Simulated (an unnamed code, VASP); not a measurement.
# ZrCl4 (P2/c) in two plane-wave programs

Aim: how closely do two programs agree when they are given the same cell, functional and k mesh? The cell is taken from a series of runs on this material, whose earlier steps may have relaxed, scaled, displaced or heated it; both programs get it as it stands.

Program: the unnamed code. Level of theory: plane waves, with VASP 6.6.1 beside it; r2SCAN. Results are calculated unless marked as measured.

## (1) The structure

Symmetry: P2/c, No. 13, monoclinic system. The conventional cell has a = 6.481 Å, b = 7.585 Å, c = 6.261 Å, α = 90.00°, β = 108.53°, γ = 90.00°. Zr has 6 Cl at 2.33 to 2.68 Å nearest. Nearest to Cl lie 1 Zr at 2.33 Å. Cl has 2 Zr at 2.50 to 2.68 Å nearest. Farther neighbours and most contacts between anions are not listed.

As a file:

```xyz
10
Lattice="6.4813 0.0000 0.0000 0.0000 7.5851 0.0000 -1.9899 0.0000 5.9367" Properties=species:S:1:pos:R:3 pbc="T T T"
Zr    4.9889    6.3474    4.4526
Zr    5.9838    1.2377    1.4842
Cl    4.8115    2.7214    0.1307
Cl    0.4585    6.7857    2.9486
Cl    4.0329    0.7994    2.9881
Cl   -0.3201    4.8637    5.8060
Cl    5.0279    6.7857    0.0198
Cl    3.8165    4.8637    3.0991
Cl    0.6749    2.7214    2.8376
Cl   -0.5365    0.7994    5.9170
```

## (2) VASP: relaxation of cell and atoms, r2SCAN

The relaxed volume is the usual yardstick between codes: in a stiff, nearly cubic crystal its relative difference is about their pressure difference at one cell divided by the bulk modulus.

Lines of VASP's logs that name or quote its potential files are left out.

Contents of INCAR:

```
SYSTEM = ZrCl4
PREC = Accurate
ENCUT = 550
EDIFF = 1E-07
NELM = 120
ISMEAR = -1
SIGMA = 0.01
LREAL = .FALSE.
ALGO = Normal
METAGGA = R2SCAN
LASPH = .TRUE.
NBANDS = 50
LORBIT = 11
LWAVE = .FALSE.
LCHARG = .FALSE.
ISIF = 3
IBRION = 2
NSW = 80
EDIFFG = -0.005
GGA_COMPAT = .FALSE.
NELMIN = 4
EFERMI = MIDGAP
LMIXTAU = .TRUE.
KPAR = 2
```

Contents of POSCAR:

```
ZrCl4
1.0
    6.4813150000      0.0000000000      0.0000000000
    0.0000000000      7.5851060000      0.0000000000
   -1.9898930000      0.0000000000      5.9367440000
Zr Cl
2 8
Direct
    0.9999999614      0.8368282526      0.7500000000
    0.9999999614      0.1631717474      0.2500000000
    0.7491227082      0.3587802201      0.0220202775
    0.2232276628      0.8946118881      0.4966722079
    0.7767722600      0.1053881119      0.5033277921
    0.2508772146      0.6412197799      0.9779797225
    0.7767722600      0.8946118881      0.0033277921
    0.7491227082      0.6412197799      0.5220202775
    0.2508772146      0.3587802201      0.4779797225
    0.2232276628      0.1053881119      0.9966722079
```

Contents of KPOINTS:

```
Automatic mesh
0
Gamma
5 4 5
0 0 0
```

Potentials, in the order of the species: Zr_sv and Cl (PBE family, release 64).

Launch:

```console
mpirun -np 2 vasp_std
```

Numbers of over 12 decimals in the logs are rounded to 6 here.

Log:

```text
[banner, memory and clock lines left out]
running    2 mpi-ranks, on    1 nodes
 distrk:  each k-point on    1 cores,    2 groups
 distr:  one band on    1 cores,    1 groups

 POSCAR found type information on POSCAR ZrCl
 POSCAR found :  2 types and      10 ions
|                                                                             |
|               ----> ADVICE to this user running VASP <----                  |
|                                                                             |
|     You enforced a specific xc type in the INCAR file but a different       |
|     [... a line on the potential file left out ...]
|     I HOPE YOU KNOW WHAT YOU ARE DOING!                                     |
|                                                                             |

 LDA part: xc-table for (None), standard interpolation
 POSCAR, INCAR and KPOINTS ok, starting setup
 FFT: planning ... GRIDC
 FFT: planning ... GRID_SOFT
 FFT: planning ... GRID
 WAVECAR not read
 entering main loop
       N       E                     dE             d eps       ncg     rms          rms(c)
DAV:   1     0.657717605704E+03    0.65772E+03   -0.38756E+04  3900   0.150E+03
DAV:   2    -0.717016029530E+02   -0.72942E+03   -0.70613E+03  5232   0.344E+02
DAV:   3    -0.139251196767E+03   -0.67550E+02   -0.67057E+02  5294   0.102E+02
DAV:   4    -0.144409318369E+03   -0.51581E+01   -0.51469E+01  7072   0.226E+01
DAV:   5    -0.144623160573E+03   -0.21384E+00   -0.21381E+00  5448   0.350E+00    0.263E+01
DAV:   6    -0.125457232645E+03    0.19166E+02   -0.15817E+01  5212   0.205E+01    0.130E+01
DAV:   7    -0.111386436607E+03    0.14071E+02   -0.57996E+00  4592   0.112E+01    0.271E+00
DAV:   8    -0.114279126304E+03   -0.28927E+01   -0.36117E+00  4236   0.100E+01    0.433E+00
DAV:   9    -0.114763845122E+03   -0.48472E+00   -0.40728E-01  4242   0.463E+00    0.304E+00
DAV:  10    -0.114723188606E+03    0.40657E-01   -0.88902E-01  3952   0.653E+00    0.878E-01
DAV:  11    -0.114744513243E+03   -0.21325E-01   -0.33359E-02  4678   0.118E+00    0.413E-01
DAV:  12    -0.114723905948E+03    0.20607E-01   -0.10329E-02  4762   0.674E-01    0.331E-01
DAV:  13    -0.114770785726E+03   -0.46880E-01   -0.26670E-02  3926   0.113E+00    0.717E-02
DAV:  14    -0.114773413964E+03   -0.26282E-02   -0.27900E-03  4508   0.394E-01    0.790E-02
DAV:  15    -0.114773240926E+03    0.17304E-03   -0.53665E-04  4288   0.176E-01    0.482E-02
DAV:  16    -0.114773541628E+03   -0.30070E-03   -0.40548E-04  3966   0.148E-01    0.211E-02
DAV:  17    -0.114773639726E+03   -0.98099E-04   -0.12929E-04  4018   0.852E-02    0.886E-03
DAV:  18    -0.114773685803E+03   -0.46077E-04   -0.25261E-05  4784   0.395E-02    0.861E-03
DAV:  19    -0.114773684379E+03    0.14245E-05   -0.15412E-05  4270   0.272E-02    0.484E-03
DAV:  20    -0.114773695348E+03   -0.10969E-04   -0.84123E-06  3960   0.206E-02    0.148E-03
DAV:  21    -0.114773695975E+03   -0.62715E-06   -0.47221E-07  4376   0.466E-03    0.122E-03
DAV:  22    -0.114773696024E+03   -0.49132E-07   -0.74086E-08  2106   0.185E-03
   1 F= -.11477370E+03 E0= -.11477370E+03  d E =-.114774E+03
[...]
2 F= -.11477382E+03 E0= -.11477382E+03  d E =-.120395E-03
[...]
3 F= -.11477382E+03 E0= -.11477382E+03  d E =-.122696E-03
[...]
4 F= -.11477390E+03 E0= -.11477390E+03  d E =-.786126E-04
[...]
5 F= -.11477391E+03 E0= -.11477391E+03  d E =-.939963E-04
[...]
6 F= -.11477393E+03 E0= -.11477393E+03  d E =-.189276E-04
[...]
7 F= -.11477398E+03 E0= -.11477398E+03  d E =-.650048E-04
 curvature:  -2.46 expect dE=-0.390E-04 dE for cont linesearch -0.239E-04
 ZBRENT: increasing intervall
 opt :   6.5447  next Energy=  -114.774025 (dE=-0.113E-03)
 bond charge predicted
       N       E                     dE             d eps       ncg     rms          rms(c)
DAV:   1    -0.114773999206E+03   -0.21507E-04   -0.62607E-02  3900   0.115E+00    0.146E-01
DAV:   2    -0.114774064817E+03   -0.65612E-04   -0.29981E-03  4980   0.258E-01    0.653E-02
DAV:   3    -0.114774037264E+03    0.27554E-04   -0.18286E-04  4730   0.743E-02    0.476E-02
DAV:   4    -0.114774013710E+03    0.23554E-04   -0.11326E-04  4676   0.582E-02    0.193E-02
DAV:   5    -0.114774026104E+03   -0.12394E-04   -0.57414E-05  4900   0.467E-02    0.119E-02
DAV:   6    -0.114774024622E+03    0.14816E-05   -0.23155E-05  4056   0.292E-02    0.620E-03
DAV:   7    -0.114774029150E+03   -0.45278E-05   -0.63820E-06  4334   0.160E-02    0.162E-03
DAV:   8    -0.114774029380E+03   -0.23053E-06   -0.13720E-06  5294   0.702E-03    0.130E-03
DAV:   9    -0.114774029625E+03   -0.24459E-06   -0.22275E-07  2492   0.347E-03    0.535E-04
DAV:  10    -0.114774029640E+03   -0.14715E-07   -0.83976E-08  1960   0.186E-03
   8 F= -.11477403E+03 E0= -.11477403E+03  d E =-.116924E-03
 curvature:  -4.89 expect dE=-0.858E-04 dE for cont linesearch -0.151E-05
 trial: gam= 0.46478 g(F)=  0.516E-05 g(S)=  0.124E-04 ort = 0.349E-05 (trialstep = 0.183E+01)
 search vector abs. value=  0.293E-04
 reached required accuracy - stopping structural energy minimisation
```

Parts of OUTCAR (step 2):

```text
ion  position               nearest neighbor table
   1  1.000  0.837  0.750-   6 2.33   8 2.33   7 2.50   4 2.50   5 2.68  10 2.68
   2  1.000  0.163  0.250-   3 2.33   9 2.33   5 2.50  10 2.50   4 2.68   7 2.68
   3  0.749  0.359  0.022-   2 2.33
   4  0.223  0.895  0.497-   1 2.50   2 2.68
   5  0.777  0.105  0.503-   2 2.50   1 2.68
   6  0.251  0.641  0.978-   1 2.33
   7  0.777  0.895  0.003-   1 2.50   2 2.68
   8  0.749  0.641  0.522-   1 2.33
   9  0.251  0.359  0.478-   2 2.33
  10  0.223  0.105  0.997-   2 2.50   1 2.68

  LATTYP: Found a simple monoclinic cell.
 ALAT       =     6.2613579576
 B/A-ratio  =     1.2114154871
 C/A-ratio  =     1.0351292873
 COS(beta)  =    -0.3178053409

 Subroutine GETGRP returns: Found  4 space group operations
 (whereof  2 operations were pure point group operations)

The static configuration has the point symmetry S_2 .
 The point group associated with its full space group is C_2h.

 Found     39 irreducible k-points:

   k-points           NKPTS =     39   k-points in BZ     NKDIM =     39   number of bands    NBANDS=     50

   dimension x,y,z NGX =    50 NGY =   60 NGZ =   48
   dimension x,y,z NGXF=   100 NGYF=  120 NGZF=   96

   ENCUT  =  550.0 eV  40.42 Ry    6.36 a.u.  12.39 14.50 11.97*2*pi/ulx,y,z

   NELECT =      80.0000    total number of electrons

 k-points in reciprocal lattice and weights: Automatic mesh
   0.00000000  0.00000000  0.00000000       0.010
   0.20000000  0.00000000 -0.00000000       0.020
   0.40000000  0.00000000 -0.00000000       0.020
   0.00000000  0.25000000  0.00000000       0.020
   0.20000000  0.25000000 -0.00000000       0.040
   0.40000000  0.25000000 -0.00000000       0.040
   0.00000000  0.50000000  0.00000000       0.010
   0.20000000  0.50000000 -0.00000000       0.020
   0.40000000  0.50000000 -0.00000000       0.020
[...]
-0.40000000  0.50000000  0.40000000       0.020
  -0.20000000  0.50000000  0.40000000       0.020

 average (electrostatic) potential at core
       1 -88.9681       2 -88.9681       3 -96.9958       4 -97.5380       5 -97.5380
       6 -96.9958       7 -97.5380       8 -96.9958       9 -96.9958      10 -97.5380

 E-fermi :   1.3205

 k-point     1 :       0.0000    0.0000    0.0000
  band No.  band energies     occupation
    ...
     36      -1.1588      2.00000
     37      -1.0930      2.00000
     38      -1.0628      2.00000
     39      -0.7386      2.00000
     40      -0.7149      2.00000
     41       3.4242      0.00000
     42       3.4407      0.00000
     43       3.5953      0.00000
     44       3.7433      0.00000
     45       3.8023      0.00000
    ...

 k-point     2 :       0.2000    0.0000   -0.0000
  band No.  band energies     occupation
    ...
     36      -1.1356      2.00000
     37      -1.1302      2.00000
     38      -1.1209      2.00000
     39      -0.7825      2.00000
     40      -0.7751      2.00000
     41       3.4508      0.00000
     42       3.4745      0.00000
     43       3.5793      0.00000
     44       3.7246      0.00000
     45       3.7642      0.00000
    ...

 k-point     3 :       0.4000    0.0000   -0.0000
  band No.  band energies     occupation
    ...
     36      -1.1633      2.00000
     37      -1.0994      2.00000
     38      -1.0713      2.00000
     39      -0.8924      2.00000
     40      -0.8755      2.00000
     41       3.4758      0.00000
     42       3.5284      0.00000
     43       3.5428      0.00000
     44       3.6864      0.00000
     45       3.7426      0.00000
    ...

  Total        0.0469211      0.0159288     -0.0096143      0.0000000      0.0000000     -0.0030137
  in kB        0.2572556      0.0873334     -0.0527125      0.0000000      0.0000000     -0.0165233
  external PRESSURE =       0.0972922 kB  Pullay stress =       0.0000000 kB

  energy-cutoff  :      550.00
  volume of cell :      292.22
      direct lattice vectors                 reciprocal lattice vectors
     6.483618123  0.000000000 -0.006386900     0.154285856  0.000000000  0.051757712
     0.000000000  7.575836716  0.000000000     0.000000000  0.131998621  0.000000000
    -1.996448437  0.000000000  5.951263034     0.000165580  0.000000000  0.168087104

 POSITION                                       TOTAL-FORCE (eV/Angst)
 -----------------------------------------------------------------------------------
      4.98628      6.34414      4.45706         0.000000      0.000240      0.000000
      5.98451      1.23170      1.48143         0.000000     -0.000240      0.000000
      4.81343      2.71742      0.12968        -0.003430      0.001205      0.002727
      0.45361      6.77723      2.95568         0.001556     -0.001869     -0.000407
      4.03356      0.79861      2.98920        -0.001556      0.001869      0.000407
     -0.32626      4.85842      5.81520         0.003430     -0.001205     -0.002727
      5.03178      6.77723      0.01356        -0.001556     -0.001869      0.000407
      3.81520      4.85842      3.10531        -0.003430     -0.001205      0.002727
      0.67197      2.71742      2.83957         0.003430      0.001205     -0.002727
     -0.54461      0.79861      5.93131         0.001556      0.001869     -0.000407
 -----------------------------------------------------------------------------------
    total drift:                                0.002915      0.000000     -0.000011

  FREE ENERGIE OF THE ION-ELECTRON SYSTEM (eV)
  ---------------------------------------------------
  free  energy   TOTEN  =      -114.7740296397 eV

  energy  without entropy=     -114.7740296397  energy(sigma->0) =     -114.77402964

 reached required accuracy - stopping structural energy minimisation

 total charge
# of ion       s       p       d       tot
------------------------------------------
    1        2.171   6.021   1.332   9.524
    2        2.171   6.021   1.332   9.524
    3        1.616   3.555   0.000   5.171
    4        1.610   3.579   0.000   5.188
    5        1.610   3.579   0.000   5.188
    6        1.616   3.555   0.000   5.171
    7        1.610   3.579   0.000   5.188
    8        1.616   3.555   0.000   5.171
    9        1.616   3.555   0.000   5.171
   10        1.610   3.579   0.000   5.188
--------------------------------------------------
tot         17.242  40.577   2.664  60.484

[... 3 further parts left out ...]
```

CONTCAR:

```
ZrCl4
   1.00000000000000
     6.4836181227086005    0.0000000000000000   -0.0063868995881431
     0.0000000000000000    7.5758367159124829    0.0000000000000000
    -1.9964484374225018    0.0000000000000000    5.9512630340508474
  Zr              Cl
     2     8
Direct
     0.9999999614000004    0.8374177843661049    0.7500000000000000
     0.9999999614000004    0.1625822156338951    0.2500000000000000
     0.7493555356424686    0.3586953903189954    0.0225942199086423
     0.2229651760428626    0.8945850524882464    0.4968869887310884
     0.7770347467571380    0.1054149475117535    0.5031130112689115
     0.2506443871575321    0.6413046096810046    0.9774057800913576
     0.7770347467571380    0.8945850524882464    0.0031130112689115
     0.7493555356424686    0.6413046096810046    0.5225942199086424
     0.2506443871575321    0.3586953903189954    0.4774057800913578
     0.2229651760428626    0.1054149475117535    0.9968869887310885
```

(Continued in part 2 of 2.)

[Lines on the potential files, build, host, timing and source positions are cut from VASP's logs without a mark.]

[Logs are printed without paths, hosts, clocks, repeated set-up lines and the standing remarks that a program may print on its own settings, such as how far it seeks lower states.]

[Hosts, paths, dates, database ids (printed as entryN), source tags and the programs' standing remarks are cut or masked in the printed files.]

[VASP runs that did not converge can be left out without a line of their own.]
